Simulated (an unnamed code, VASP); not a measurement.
# InP in two plane-wave programs

Wanted: the spread between two codes on one cell, functional and k mesh.

Calculated with the unnamed code; plane waves, with VASP 6.6.1 beside it; single point at PBEsol.

### 1. The structure

It takes space group F-43m (No. 216, cubic). Conventional cell: a = 5.869 Å, b = 5.869 Å, c = 5.869 Å, α = 90.00°, β = 90.00°, γ = 90.00°. In has 4 P at 2.54 Å nearest. Nearest to P lie 4 In at 2.54 Å. Farther neighbours are not listed.

### 2. VASP: single point, PBEsol

A single point gives forces, pressure and levels at one fixed geometry, so differences don't come from the geometry; what else differs is listed under the comparison.

Lines of VASP's logs that name or quote its potential files are left out.

Input file INCAR:

```
SYSTEM = InP
PREC = Accurate
ENCUT = 400
EDIFF = 1E-05
NELM = 100
ISMEAR = 0
SIGMA = 0.05
LREAL = .FALSE.
ALGO = Normal
GGA = PS
NBANDS = 15
LORBIT = 11
LWAVE = .FALSE.
LCHARG = .FALSE.
KPAR = 2
```

Input file POSCAR:

```
InP
1.0
    0.0000000000      2.9343500000      2.9343500000
    2.9343500000      0.0000000000      2.9343500000
    2.9343500000      2.9343500000      0.0000000000
In P
1 1
Direct
    0.0000000000      0.0000000000      0.0000000000
    0.7500000000      0.7500000000      0.7500000000
```

Input file KPOINTS:

```
Automatic mesh
0
Gamma
6 6 6
0 0 0
```

The projector-augmented-wave data sets are In_d and P (PBE family, release 64).

On the command line:

```
> mpirun -np 2 vasp_std
```

Numbers of over 12 decimals in the logs are rounded to 6 here.

What it wrote:

```text
[banner, memory and clock lines left out]
running    2 mpi-ranks, on    1 nodes
 distrk:  each k-point on    1 cores,    2 groups
 distr:  one band on    1 cores,    1 groups

 POSCAR found type information on POSCAR InP
 POSCAR found :  2 types and       2 ions
|                                                                             |
|               ----> ADVICE to this user running VASP <----                  |
|                                                                             |
|     You enforced a specific xc type in the INCAR file but a different       |
|     [... a line on the potential file left out ...]
|     I HOPE YOU KNOW WHAT YOU ARE DOING!                                     |
|                                                                             |

 LDA part: xc-table for (Slater+PW92), standard interpolation
 POSCAR, INCAR and KPOINTS ok, starting setup
 FFT: planning ... GRIDC
 FFT: planning ... GRID_SOFT
 FFT: planning ... GRID
 WAVECAR not read
 entering main loop
       N       E                     dE             d eps       ncg     rms          rms(c)
DAV:   1     0.100163221690E+03    0.10016E+03   -0.72283E+03   487   0.109E+03
DAV:   2    -0.285740301417E+01   -0.10302E+03   -0.98743E+02   529   0.269E+02
DAV:   3    -0.936941718369E+01   -0.65120E+01   -0.64777E+01   599   0.726E+01
DAV:   4    -0.954373561773E+01   -0.17432E+00   -0.17420E+00   623   0.131E+01
DAV:   5    -0.955148170444E+01   -0.77461E-02   -0.77458E-02   702   0.225E+00    0.544E+00
DAV:   6    -0.917884176466E+01    0.37264E+00   -0.59908E-01   771   0.142E+01    0.320E+00
DAV:   7    -0.914419896538E+01    0.34643E-01   -0.14930E-01   682   0.358E+00    0.112E+00
DAV:   8    -0.914152935381E+01    0.26696E-02   -0.14893E-02   650   0.152E+00    0.326E-01
DAV:   9    -0.914174193778E+01   -0.21258E-03   -0.12487E-03   628   0.443E-01    0.154E-01
DAV:  10    -0.914179679455E+01   -0.54857E-04   -0.16261E-04   754   0.135E-01    0.104E-01
DAV:  11    -0.914182506504E+01   -0.28270E-04   -0.39481E-05   578   0.711E-02    0.307E-02
DAV:  12    -0.914182431714E+01    0.74789E-06   -0.56182E-06   394   0.347E-02
   1 F= -.91418243E+01 E0= -.91418243E+01  d E =-.257821E-12
```

Hardware: 2 MPI ranks of AMD EPYC 7R43 (Zen 3), shared host.

From OUTCAR (step 2):

```text
ion  position               nearest neighbor table
   1  0.000  0.000  0.000-   2 2.54   2 2.54   2 2.54   2 2.54
   2  0.750  0.750  0.750-   1 2.54   1 2.54   1 2.54   1 2.54

  LATTYP: Found a face centered cubic cell.
 ALAT       =     5.8687000000

 Subroutine GETGRP returns: Found 24 space group operations
 (whereof 24 operations were pure point group operations)

The static configuration has the point symmetry T_d .

 Found     16 irreducible k-points:

   k-points           NKPTS =     16   k-points in BZ     NKDIM =     16   number of bands    NBANDS=     15

   dimension x,y,z NGX =    28 NGY =   28 NGZ =   28
   dimension x,y,z NGXF=    56 NGYF=   56 NGZF=   56

   ENCUT  =  400.0 eV  29.40 Ry    5.42 a.u.   6.77  6.77  6.77*2*pi/ulx,y,z

   NELECT =      18.0000    total number of electrons

 k-points in reciprocal lattice and weights: Automatic mesh
   0.00000000  0.00000000  0.00000000       0.005
   0.16666667  0.00000000  0.00000000       0.037
   0.33333333  0.00000000  0.00000000       0.037
   0.50000000  0.00000000  0.00000000       0.019
   0.16666667  0.16666667  0.00000000       0.028
   0.33333333  0.16666667  0.00000000       0.111
   0.50000000  0.16666667  0.00000000       0.111
  -0.33333333  0.16666667  0.00000000       0.111
  -0.16666667  0.16666667  0.00000000       0.056
[...]
-0.33333333  0.33333333  0.16666667       0.111
  -0.33333333  0.50000000  0.16666667       0.056

 average (electrostatic) potential at core
       1 -95.5319       2 -82.7779

 E-fermi :   5.2859

 k-point     1 :       0.0000    0.0000    0.0000
  band No.  band energies     occupation
    ...
      5      -8.9414      2.00000
      6      -6.4665      2.00000
      7       5.0560      2.00000
      8       5.0560      2.00000
      9       5.0560      2.00000
     10       5.6465      0.00000
     11       9.0665      0.00000
     12       9.0665      0.00000
     13       9.0665      0.00000
     14      13.3883      0.00000
    ...

 k-point     2 :       0.1667    0.0000    0.0000
  band No.  band energies     occupation
    ...
      5      -8.9409      2.00000
      6      -6.1521      2.00000
      7       2.8353      2.00000
      8       4.7473      2.00000
      9       4.7473      2.00000
     10       6.7596      0.00000
     11       9.4536      0.00000
     12       9.5094      0.00000
     13       9.5094      0.00000
     14      13.6056      0.00000
    ...

 k-point     3 :       0.3333    0.0000    0.0000
  band No.  band energies     occupation
    ...
      5      -8.9345      2.00000
      6      -5.3386      2.00000
      7       0.4469      2.00000
      8       4.2714      2.00000
      9       4.2714      2.00000
     10       6.6007      0.00000
     11       9.8478      0.00000
     12       9.8478      0.00000
     13      11.2051      0.00000
     14      13.7420      0.00000
    ...

  Total        0.0975822      0.0975822      0.0975822      0.0000000      0.0000000      0.0000000
  in kB        3.0939642      3.0939642      3.0939642      0.0000000      0.0000000      0.0000000
  external PRESSURE =       3.0939642 kB  Pullay stress =       0.0000000 kB

  energy-cutoff  :      400.00
  volume of cell :       50.53
      direct lattice vectors                 reciprocal lattice vectors
     0.000000000  2.934350000  2.934350000    -0.170395488  0.170395488  0.170395488
     2.934350000  0.000000000  2.934350000     0.170395488 -0.170395488  0.170395488
     2.934350000  2.934350000  0.000000000     0.170395488  0.170395488 -0.170395488

 POSITION                                       TOTAL-FORCE (eV/Angst)
 -----------------------------------------------------------------------------------
      0.00000      0.00000      0.00000         0.000000      0.000000      0.000000
      4.40152      4.40152      4.40152        -0.000000     -0.000000     -0.000000
 -----------------------------------------------------------------------------------
    total drift:                               -0.000000     -0.000000      0.000000

  FREE ENERGIE OF THE ION-ELECTRON SYSTEM (eV)
  ---------------------------------------------------
  free  energy   TOTEN  =        -9.1418243171 eV

  energy  without entropy=       -9.1418243171  energy(sigma->0) =       -9.14182432

 total charge
# of ion       s       p       d       tot
------------------------------------------
    1        0.828   0.772   9.900  11.500
    2        1.026   1.479   0.000   2.505
--------------------------------------------------
tot          1.854   2.251   9.900  14.005

[... 3 further parts left out ...]
```

The run ends at a pressure of 0.31 GPa.

### 3. The unnamed code: single point, PBEsol

The unnamed code runs on its default PAW (the set named soft_2) files.

The same cell, functional, mesh and smearing now go to the unnamed code, which takes its cutoff from its data sets.

Input file input.yaml:

```yaml
crystal:
  lattice:
    - [0.0, 2.93435, 2.93435]
    - [2.93435, 0.0, 2.93435]
    - [2.93435, 2.93435, 0.0]
  atoms:
    - { symbol: In, position: [0.0, 0.0, 0.0] }
    - { symbol: P, position: [0.75, 0.75, 0.75] }
hamiltonian:
  xc: pbesol
  pseudopotentials: { kind: paw }
kpoints:
  mp_grid: { grid: [6, 6, 6] }
scf:
  occupations: { method: gaussian, width: 0.05 }
  n_extra_bands: 4
output:
  forces: true
  stress: true
  eigenvalues: true
```

On the command line:

```
> dft run input.yaml --threads 2 --pin off --max-ram 4608MiB --backend cpu --events-out ev --progress --plain --runs-dir out
```

What it wrote:

```text
scf.n_extra_bands = 4 over 9 filled bands (N_el = 18.0): the run solves 13 bands
Engine: dft, aarch64-unknown-linux-gnu
Pseudopotentials: kind: paw
Pseudopotential: In, paw, valence charge 13, recommended cutoff 420 eV (normal), In.paw
Pseudopotential: P, paw, valence charge 5, recommended cutoff 420 eV (normal), P.paw
Functional definition: PBEsol
  exchange = pbesol_x
  correlation = pbesol_c
Crystal: 2 atoms, lattice volume = 50.532 Å³
Basis set: ecut = 420 eV, 965 PW (Γ), exchange–correlation on 60×60×60 points (8 copies of the dense FFT grid, shifted against one another)
Bands: 13, of which v1, the nominal top of the filled ones, is band 9 counted from 1 (8 counted from 0)
Symmetry: 24 space group operations
Space group: F-43m (ITA 216), of the structure as read, at distance tolerance 3.7e-5 Å
k-points: 16 of 216 (time reversal used)
Non-local potential: In, projectors of the file, l = 0: 2, l = 1: 2, l = 2: 2, l = 3: 2
Non-local potential: P, projectors of the file, l = 0: 2, l = 1: 2, l = 2: 2
PAW form: soft (Blöchl's): semilocal exchange-correlation on the pseudo side does not see the compensation charge
PAW frozen core: In, regenerated for the run's functional, and the local potential with it (the file was generated under x = pbe(κ = 0.804, μ = 0.219515), c = pbe(β = 0.066725))
PAW frozen core: P, regenerated for the run's functional, and the local potential with it (the file was generated under x = pbe(κ = 0.804, μ = 0.219515), c = pbe(β = 0.066725))
PAW one-centre angular grid: In, 590 points (default); XC on 64 Gauss nodes
PAW one-centre angular grid: P, 110 points (default); XC on 64 Gauss nodes
Initial density: superposition of atomic densities (neutral atoms: chi_scale 0, normalization atom), corrected by the library's trained network
Initial wavefunctions: pseudopotential atomic-orbital guess
Functional: x = pbesol(κ = 0.804, μ = 0.123457), c = pbesol(β = 0.046)
SCF iter   1: F=—  HF=-6265.861942 eV  |F-HF|=—  |Δ(HF+E_count)|=         —  Δρ=5.13e-3  dr2=2.35e-2  ethr=1.77e-3  ⟨swp⟩=6.6  Hψ=1403  notcnv=0
preconditioner: auto → none  [insulator: Δε(μ)=0.552 eV  Ē_g=14.615 eV  σ=0.050 eV  W_gap=1.00  n_scr=14 (ndim 8)  ℏωp=22.2 eV  f_vac=0.021  D(μ)=0.00/eV (n_scr^D=0)  ε∞_Penn≈3.3]
SCF iter   2: F=—  HF=-6265.853382 eV  |F-HF|=—  |Δ(HF+E_count)|=   8.56e-3  Δρ=1.69e-3  dr2=1.32e-3  ethr=1.30e-4  ⟨swp⟩=2.6  Hψ=451  notcnv=0
SCF iter   3: F=—  HF=-6265.853047 eV  |F-HF|=—  |Δ(HF+E_count)|=   3.35e-4  Δρ=4.73e-4  dr2=1.35e-4  ethr=7.34e-6  ⟨swp⟩=2.0  Hψ=378  notcnv=0
SCF iter   4: F=—  HF=-6265.853062 eV  |F-HF|=—  |Δ(HF+E_count)|=   1.46e-5  Δρ=2.11e-4  dr2=2.04e-5  ethr=7.48e-7  ⟨swp⟩=2.1  Hψ=251  notcnv=0
SCF iter   5: F=—  HF=-6265.853070 eV  |F-HF|=—  |Δ(HF+E_count)|=   7.99e-6  Δρ=3.11e-5  dr2=6.93e-7  ethr=1.13e-7  ⟨swp⟩=2.2  Hψ=268  notcnv=0
SCF iter   6: F=-6265.853070 eV  HF=-6265.853070 eV  |F-HF|=1.56e-9  |Δ(HF+E_count)|=   1.42e-7  Δρ=3.07e-6  dr2=3.34e-9  ethr=5.56e-10  ⟨swp⟩=7.8  Hψ=1128  notcnv=0
SCF 1 converged in 6 iterations: F = -6265.853070 eV  dr2 = 3.34e-9
  greatest PAW one-centre occupation: 0.981 electrons in one spin orbital (limit 2), on the In atom at site 0 (counted from 0), in its partial waves of l = 2
SCF converged after 6 iterations
Free energy (F): -6265.853070 eV
Harris-Foulkes:  -6265.853070 eV  (|F-HF|=1.56e-9)
Internal energy: -6265.853070 eV  (E = F + TS)
E sigma→0 (E₀):  -6265.853070 eV
Fermi energy:    7.149199 eV
--- Per-component energies (eV) ---
  E_band       = -54.591480
  E_kinetic    = 313.582283
  E_local      = -1401.480024  (includes V_loc(G=0)·N_el)
  E_nonlocal   = 402.793457
  E_hartree    = 551.267684
  E_xc         = -274.111160
  E_vxc        = -160.168207  (∫ρ·V_xc dr)
  E_paw        = -4639.080676  (= ΣΔE_a)
  E_vpaw       = -311.853505  (= ΣTr[D̂ρ^β])
  E_aug_tail   = 0.000029  (compensation charges beyond the density's cutoff)
  E_ewald      = -1219.106662
  E_core_change = 0.281999  (= ΣΔE_core)
  E_smearing   = -0.000000  (= −TS)
  E_closure    = -0.000000  (closes the sum)
  Σ components = -6265.853070   (vs F -6265.853070, Δ=0.00e0)
--- Forces (eV/Å), atoms counted from 1 ---
  atom   1  In    -0.00000000     0.00000000     0.00000000
  atom   2  P      0.00000000    -0.00000000    -0.00000000
  max |Σ_I F_I| component: 1.30e-16 eV/Å
--- Stress (GPa, compression-positive) ---
        0.326586       0.000000      -0.000000
        0.000000       0.326586       0.000000
       -0.000000       0.000000       0.326586
  P = ⅓ Tr σ = 0.3266 GPa (3.266 kbar)
--- Band table (eV; the first three rows and the last of 16) ---
  k-point 0: bands = [... 5 lower, -4.6687, 6.8506, 6.8506, 6.8506, 7.4432, 10.8571, 10.8571, 10.8571]
  k-point 1: bands = [... 5 lower, -4.3547, 4.6316, 6.5423, 6.5423, 8.5561, 11.2450, 11.2990, 11.2990]
  k-point 2: bands = [... 5 lower, -3.5422, 2.2447, 6.0669, 6.0669, 8.3978, 11.6366, 11.6366, 12.9976]
  k-point 15: bands = [... 5 lower, -2.2128, 1.1617, 4.0136, 4.0337, 10.0225, 10.3923, 13.5395, 13.8084]
```

Elapsed: 0.75 s, on 2 threads of Arm Neoverse V2, shared host; peak memory 0.28 GiB; 1.3 s of CPU time.

Reading the cycles: dr2 is the Hartree energy of the density residual (eV), the measure of convergence; HF is the Harris–Foulkes estimate of the energy, which meets the free energy F at convergence.

The run ends at a pressure of 0.33 GPa.

### 4. Comparison

Known differences besides the PAW data sets themselves: the cutoff is 420 eV in the unnamed code and 400 eV in VASP; the unnamed code makes its cores anew for this functional, VASP keeps those of its PBE data sets; VASP leaves aspherical gradient terms in its spheres out (LASPH is not set), the unnamed code keeps them. Total energies have different zeros and are not compared.

Both answers:

```csv
quantity,unnamed code,VASP,difference
pressure (GPa),0.33,0.31,+0.02
gap on the k mesh (eV),0.593,0.591,+0.002
```

The unnamed code's pressure holds a Pulay correction of 0.04 GPa; VASP's holds none.

### 5. Summary of results

| Quantity | Value |
| --- | --- |
| difference in gap on the k mesh (single point, PBEsol) | 0.0021 eV |

**Reading.** The difference in gap on the k mesh is 0.0021 eV (single point, PBEsol), within the 0.08 eV picked in this series as the mark of a large difference. How closely two codes agree says nothing of how well the functional describes the real material.

[Lines on the potential files, build, host, timing and source positions are cut from VASP's logs without a mark.]

[Logs are printed without paths, hosts, clocks, repeated set-up lines and the standing remarks that a program may print on its own settings, such as how far it seeks lower states.]

[Hosts, paths, dates, database ids (printed as entryN), source tags and the programs' standing remarks are cut or masked in the printed files.]
